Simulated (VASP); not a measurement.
# CaZn2Ge2 (I4/mmm) in VASP: single point with r2SCAN

Aim: the single point of CaZn2Ge2 with r2SCAN.

All numbers are computed with VASP 6.6.1; they aren't measurements. Logs are shortened: lines on timing, memory, paths and dates and some standing lists are left out, and cuts for length are marked.

### Step 1. The cell of the first run

Symmetry: I4/mmm, No. 139, tetragonal system. Conventional cell: a = 4.244 Å, b = 4.244 Å, c = 10.645 Å, α = 90.00°, β = 90.00°, γ = 90.00°. Ca (site symmetry 4/mmm) has 10 Ge at 3.25 to 4.08 Å and 8 Zn at 3.40 Å and 4 Ca at 4.24 Å within 4.3 Å. Within 3.5 Å of Zn (site symmetry -4m2) lie 4 Ge at 2.55 Å and 4 Zn at 3.00 Å and 4 Ca at 3.40 Å. Ge (site symmetry 4mm) has 1 Ge at 2.49 Å and 4 Zn at 2.55 Å and 4 Ca at 3.25 Å within 3.3 Å.

### Step 2. Single point, r2SCAN

POSCAR

```
CaZn2Ge2
1.0
   -2.1217899185      2.1217899185      5.3223770948
    2.1217899185     -2.1217899185      5.3223770948
    2.1217899185      2.1217899185     -5.3223770948
Ca Zn Ge
1 2 2
Direct
    0.0000000000      0.0000000000      0.0000000000
    0.7500000000      0.2500000000      0.5000000000
    0.2500000000      0.7500000000      0.5000000000
    0.3830395174      0.3830395174      0.0000000000
    0.6169604826      0.6169604826      0.0000000000
```

INCAR.step1

```
SYSTEM = CaZn2Ge2
PREC = Accurate
ENCUT = 520
ISMEAR = -1
SIGMA = 0.1
LREAL = .FALSE.
LASPH = .TRUE.
NELM = 100
NBANDS = 39
GGA = PE
ALGO = Normal
EDIFF = 1E-4
LWAVE = .TRUE.
LCHARG = .FALSE.
```

INCAR.step2

```
SYSTEM = CaZn2Ge2
PREC = Accurate
ENCUT = 520
EDIFF = 1E-7
ISMEAR = -1
SIGMA = 0.1
LREAL = .FALSE.
LASPH = .TRUE.
NELM = 100
ALGO = Normal
ISIF = 2
LWAVE = .FALSE.
LCHARG = .TRUE.
METAGGA = R2SCAN
LMIXTAU = .TRUE.
LELF = .TRUE.
LVHAR = .TRUE.
NBANDS = 39
ISTART = 1
```

KPOINTS

```
Automatic mesh
0
G
  8 8 8
  0 0 0
```

Potentials or basis: VASP PAW PBE potentials, release 64 (Ca_sv, Zn, Ge_d).

The run is started by

```sh
$ cat potpaw_PBE.64/Ca_sv/POTCAR potpaw_PBE.64/Zn/POTCAR potpaw_PBE.64/Ge_d/POTCAR > POTCAR
$ cp INCAR.step1 INCAR
$ mpirun -np 1 vasp_std > vasp.out
$ cp INCAR.step2 INCAR
$ mpirun -np 1 vasp_std > vasp.out
```

OUTCAR:

```text
SYSTEM = CaZn2Ge2
   PREC = Accurate
   ENCUT = 520
   EDIFF = 1E-7
   ISMEAR = -1
   LREAL = .FALSE.
   LASPH = .TRUE.
   NELM = 100
   ISIF = 2
   METAGGA = R2SCAN
   ISTART = 1

 ion  position               nearest neighbor table
   1  0.000  0.000  0.000-
   2  0.750  0.250  0.500-   4 2.55   5 2.55   4 2.55   5 2.55   3 3.00   3 3.00   3 3.00   3 3.00

   3  0.250  0.750  0.500-   4 2.55   5 2.55   4 2.55   5 2.55   2 3.00   2 3.00   2 3.00   2 3.00

   4  0.383  0.383  0.000-   5 2.49   3 2.55   2 2.55   3 2.55   2 2.55
   5  0.617  0.617  0.000-   4 2.49   2 2.55   3 2.55   2 2.55   3 2.55

  LATTYP: Found a body centered tetragonal cell.
 ALAT       =     4.2435798370
 C/A-ratio  =     2.5084373568

  Lattice vectors:

 A1 = (  -2.1217899185,   2.1217899185,   5.3223770948)
 A2 = (   2.1217899185,  -2.1217899185,   5.3223770948)
 A3 = (   2.1217899185,   2.1217899185,  -5.3223770948)

Analysis of symmetry for initial positions (statically):
=====================================================================
 Subroutine PRICEL returns:
 Original cell was already a primitive cell.

 Routine SETGRP: Setting up the symmetry group for a
 body centered tetragonal supercell.

 Subroutine GETGRP returns: Found 16 space group operations
 (whereof 16 operations were pure point group operations)
 out of a pool of 16 trial point group operations.

The static configuration has the point symmetry D_4h.

Analysis of symmetry for dynamics (positions and initial velocities):
=====================================================================
 Subroutine PRICEL returns:
 Original cell was already a primitive cell.

 Routine SETGRP: Setting up the symmetry group for a
 body centered tetragonal supercell.

 Subroutine GETGRP returns: Found 16 space group operations
 (whereof 16 operations were pure point group operations)
 out of a pool of 16 trial point group operations.

The dynamic configuration has the point symmetry D_4h.

 Subroutine INISYM returns: Found 16 space group operations
 (whereof 16 operations are pure point group operations),
 and found     1 'primitive' translations

----------------------------------------------------------------------------------------

                                     Primitive cell

  volume of cell :      95.8452

  direct lattice vectors                    reciprocal lattice vectors
    -2.121789919  2.121789919  5.322377095     0.000000000  0.235650097  0.093942987
     2.121789919 -2.121789919  5.322377095     0.235650097  0.000000000  0.093942987
     2.121789919  2.121789919 -5.322377095     0.235650097  0.235650097  0.000000000

  length of vectors
     6.109965864  6.109965864  6.109965864     0.253685342  0.253685342  0.333259563

  position of ions in fractional coordinates (direct lattice)
     0.000000000  0.000000000  0.000000000
     0.750000000  0.250000000  0.500000000
     0.250000000  0.750000000  0.500000000
     0.383039517  0.383039517  0.000000000
     0.616960483  0.616960483  0.000000000

  ion indices of the primitive-cell ions
   primitive index   ion index
                 1           1
                 2           2
                 3           3
                 4           4
                 5           5

----------------------------------------------------------------------------------------

 KPOINTS: Automatic mesh

Automatic generation of k-mesh.
 Grid dimensions read from file:
 generate k-points for:    8    8    8

 Generating k-lattice:

  Cartesian coordinates                     Fractional coordinates (reciprocal lattice)
     0.000000000  0.029456262  0.011742873     0.125000000 -0.000000000  0.000000000
     0.029456262  0.000000000  0.011742873    -0.000000000  0.125000000  0.000000000
     0.029456262  0.029456262  0.000000000     0.000000000  0.000000000  0.125000000

  Length of vectors
     0.031710668  0.031710668  0.041657445

  Shift w.r.t. Gamma in fractional coordinates (k-lattice)
     0.000000000  0.000000000  0.000000000

 Subroutine IBZKPT returns following result:
 ===========================================

 Found     59 irreducible k-points:

 Following reciprocal coordinates:
            Coordinates               Weight
  0.000000  0.000000  0.000000      1.000000
  0.125000 -0.000000  0.000000      8.000000
  0.250000 -0.000000  0.000000      8.000000
  0.375000  0.000000  0.000000      8.000000
  0.500000 -0.000000  0.000000      4.000000
  0.125000  0.125000  0.000000      8.000000
[... 16 lines left out ...]
  0.250000  0.125000  0.125000     16.000000
  0.375000  0.125000  0.125000      8.000000
 [... further k-points ...]
   k-points           NKPTS =     59   k-points in BZ     NKDIM =     59   number of bands    NBANDS=     39
   number of dos      NEDOS =    301   number of ions     NIONS =      5
   total plane-waves  NPLWV = 110592
   dimension x,y,z NGX =    48 NGY =   48 NGZ =   48
   dimension x,y,z NGXF=    96 NGYF=   96 NGZF=   96
   ions per type =               1   2   2
   NGX,Y,Z   is equivalent  to a cutoff of  13.06, 13.06, 13.06 a.u.
   NGXF,Y,Z  is equivalent  to a cutoff of  26.12, 26.12, 26.12 a.u.
 SYSTEM =  CaZn2Ge2
   PREC   = accura    normal or accurate (medium, high low for compatibility)
   ISTART =      1    job   : 0-new  1-cont  2-samecut
   ICHARG =      0    charge: 1-file 2-atom 10-const
   ISPIN  =      1    spin polarized calculation?
   LNONCOLLINEAR =      F non collinear calculations
   LSORBIT =      F    spin-orbit coupling
   LASPH  =      T    aspherical Exc in radial PAW
   ENCUT  =  520.0 eV  38.22 Ry    6.18 a.u.  11.36 11.36 11.36*2*pi/ulx,y,z
   NELM   =    100;   NELMIN=  2; NELMDL=  0     # of ELM steps
   EDIFF  = 0.1E-06   stopping-criterion for ELM
   LREAL  =      F    real-space projection
   EDIFFG = 0.1E-05   stopping-criterion for IOM
   NSW    =      0    number of steps for IOM
   IBRION =     -1    ionic relax: 0-MD 1-quasi-New 2-CG
   NFREE  =      0    steps in history (QN), initial steepest desc. (CG)
   ISIF   =      2    stress and relaxation
   ISYM   =      2    0-nonsym 1-usesym 2-fastsym
   POTIM  = 0.5000    time-step for ionic-motion
   TEBEG  =    0.0;   TEEND  =   0.0 temperature during run
   PSTRESS=    0.0 pullay stress
   NELECT =      62.0000    total number of electrons
   NUPDOWN=      -1.0000    fix difference up-down
   EMIN   =  10.00;   EMAX   =-10.00  energy-range for DOS
   EFERMI =   0.00;   METHOD = LEGACY
   ISMEAR =    -1;   SIGMA  =   0.10  broadening in eV -4-tet -1-fermi 0-gaus
   EFERMI_NEDOS =   21; number of points for ismear=-14 and -15
   IALGO  =     38    algorithm
   IMIX   =      4    mixing-type and parameters
     AMIX     =   0.40;   BMIX     =  1.00
     AMIX_MAG =   1.60;   BMIX_MAG =  1.00
  volume/ion in A,a.u.               =      19.17       129.36
  Fermi-wavevector in a.u.,A,eV,Ry     =   1.415844  2.675556 27.274415  2.004613
  Thomas-Fermi vector in A             =   2.537240
   LORBIT       =      0    0 simple, 1 ext, 2 COOP (PROOUT), +10 PAW based schemes
   METAGGA = R2SCAN    functional components
   LHFCALC =     F    Hartree Fock is set to
   AEXX    =    0.0000 exact exchange contribution
   IVDW    =     0    specifies the selected vdW correction
   LEPSILON=     F    determine dielectric tensor
   LRPA    =     F    only Hartree local field effects (RPA)
 non-spin polarized calculation
  energy-cutoff  :      520.00
  volume of cell :       95.85
 maximum number of plane-waves:      2603
 NGX is ok and might be reduce to    48
   NGX = 23   NGY = 23   NGZ = 23

 number of electron      62.0000021 magnetization

 Free energy of the ion-electron system (eV)
  ---------------------------------------------------
  ext. energy  EPLUGINS =         0.00000000
  ---------------------------------------------------
  free energy    TOTEN  =       -54.45677923 eV

  energy without entropy =      -54.41813968  energy(sigma->0) =      -54.43745945

 E-fermi :   5.0264     XC(G=0): -11.5008

 val. band max:        4.9855083091   @ k =  -0.1250  -0.2500   0.1250
 cond. band min:       5.0332147044   @ k =   0.5000   0.5000   0.3750
 fundamental gap:      0.0477063953
 Fermi energy:         5.0263567702

 k-point     1 :       0.0000    0.0000    0.0000
  band No.  band energies     occupation
      1     -38.6284      2.00000
      2     -20.5360      2.00000
      3     -20.4512      2.00000
      4     -20.4512      2.00000
      5     -20.3672      2.00000
      6     -20.3672      2.00000
[... 31 lines left out ...]
     38       9.3030      0.00000
     39       9.3030      0.00000

 k-point     2 :       0.1250   -0.0000    0.0000
  band No.  band energies     occupation
      1     -38.6282      2.00000
      2     -20.5360      2.00000
      3     -20.4515      2.00000
      4     -20.4513      2.00000
      5     -20.3671      2.00000
      6     -20.3669      2.00000
[... 31 lines left out ...]
     38       9.2063      0.00000
     39       9.5317      0.00000

 k-point     3 :       0.2500   -0.0000    0.0000
  band No.  band energies     occupation
      1     -38.6276      2.00000
      2     -20.5360      2.00000
      3     -20.4523      2.00000
      4     -20.4515      2.00000
      5     -20.3670      2.00000
      6     -20.3664      2.00000
[... 31 lines left out ...]
     38       8.9623      0.00000
     39       9.4960      0.00000

 k-point     4 :       0.3750    0.0000    0.0000
  band No.  band energies     occupation
      1     -38.6270      2.00000
      2     -20.5360      2.00000
      3     -20.4529      2.00000
      4     -20.4516      2.00000
      5     -20.3669      2.00000
      6     -20.3659      2.00000
[... 31 lines left out ...]
     38       9.2313      0.00000
     39      10.1697      0.00000
[... 754 lines left out ...]
     38       9.2082      0.00000
     39       9.9675      0.00000

 k-point    23 :       0.2500    0.1250    0.1250
  band No.  band energies     occupation
      1     -38.6262      2.00000
      2     -20.5355      2.00000
      3     -20.4539      2.00000
      4     -20.4534      2.00000
      5     -20.3671      2.00000
      6     -20.3657      2.00000
[... 31 lines left out ...]
     38       9.4293      0.00000
     39       9.9198      0.00000

 k-point    24 :       0.3750    0.1250    0.1250
  band No.  band energies     occupation
      1     -38.6259      2.00000
      2     -20.5354      2.00000
      3     -20.4544      2.00000
      4     -20.4536      2.00000
      5     -20.3666      2.00000
      6     -20.3661      2.00000
[... 31 lines left out ...]
     38       9.6221      0.00000
     39       9.7887      0.00000

 [... further k-points ...]

------------------------ aborting loop because EDIFF is reached ----------------------------------------

  FORCE on cell =-STRESS in cart. coord.  units (eV):
  Direction    XX          YY          ZZ          XY          YZ          ZX
  --------------------------------------------------------------------------------------
  -------------------------------------------------------------------------------------
  Total        0.1060625      0.1060625      0.1063641      0.0000000     -0.0000000      0.0000000
  in kB        1.7729728      1.7729728      1.7780146      0.0000000     -0.0000000      0.0000000
  external PRESSURE =       1.7746534 kB  Pullay stress =       0.0000000 kB

 VOLUME and BASIS-vectors are now :
 -----------------------------------------------------------------------------
  energy-cutoff  :      520.00
  volume of cell :       95.85
      direct lattice vectors                 reciprocal lattice vectors
    -2.121789919  2.121789919  5.322377095     0.000000000  0.235650097  0.093942987
     2.121789919 -2.121789919  5.322377095     0.235650097  0.000000000  0.093942987
     2.121789919  2.121789919 -5.322377095     0.235650097  0.235650097  0.000000000

 POSITION                                       TOTAL-FORCE (eV/Angst)
 -----------------------------------------------------------------------------------
      0.00000      0.00000      0.00000        -0.000000     -0.000000      0.000000
      0.00000      2.12179      2.66119        -0.000000     -0.000000      0.000000
      2.12179      0.00000      2.66119        -0.000000     -0.000000     -0.000000
      0.00000      0.00000      4.07736         0.000000     -0.000000     -0.004507
      0.00000      0.00000      6.56739        -0.000000      0.000000      0.004507
 -----------------------------------------------------------------------------------
    total drift:                                0.000000     -0.000000      0.000000

  FREE ENERGIE OF THE ION-ELECTRON SYSTEM (eV)
  ---------------------------------------------------
  free  energy   TOTEN  =       -54.4567792276 eV

  energy  without entropy=      -54.4181396751  energy(sigma->0) =      -54.43745945
```

It took 18 min on 1 thread of AMD EPYC 9R45 (Zen 5), shared host; peak memory 0.46 GiB.

What came out:

* Free energy: -54.4568 eV
* Pressure: 0.2 GPa
* Largest force: 0.005 eV/Å
* Band gap on the k mesh: zero (bands 31 and 32 overlap by 1.00 eV)

Forces in eV/Å, atoms in the order of the input:
```
Ca   0.000  0.000  0.000
Zn   0.000  0.000  0.000
Zn   0.000  0.000  0.000
Ge   0.000  0.000 -0.005
Ge   0.000  0.000  0.005
```

Levels at points of the mesh, in eV from the Fermi level:
```
           k point  band 28  band 29  band 30  band 31  band 32  band 33  band 34  band 35
(0.00, 0.00, 0.00)    -2.51    -2.51    -0.75    -0.75     0.01     0.19     1.37     2.40
(0.50, 0.00, 0.00)    -5.13    -1.99    -1.49    -0.17     0.12     1.36     1.64     2.11
(0.50, 0.50, 0.00)    -5.43    -4.28    -3.77    -2.42     0.23     1.77     1.78     3.80
(0.50, 0.50, 0.50)    -3.04    -1.59    -1.08     0.19     0.27     0.89     0.89     3.14
```

Caveat: the PAW data sets were made with another functional, which shifts forces and pressure a little.
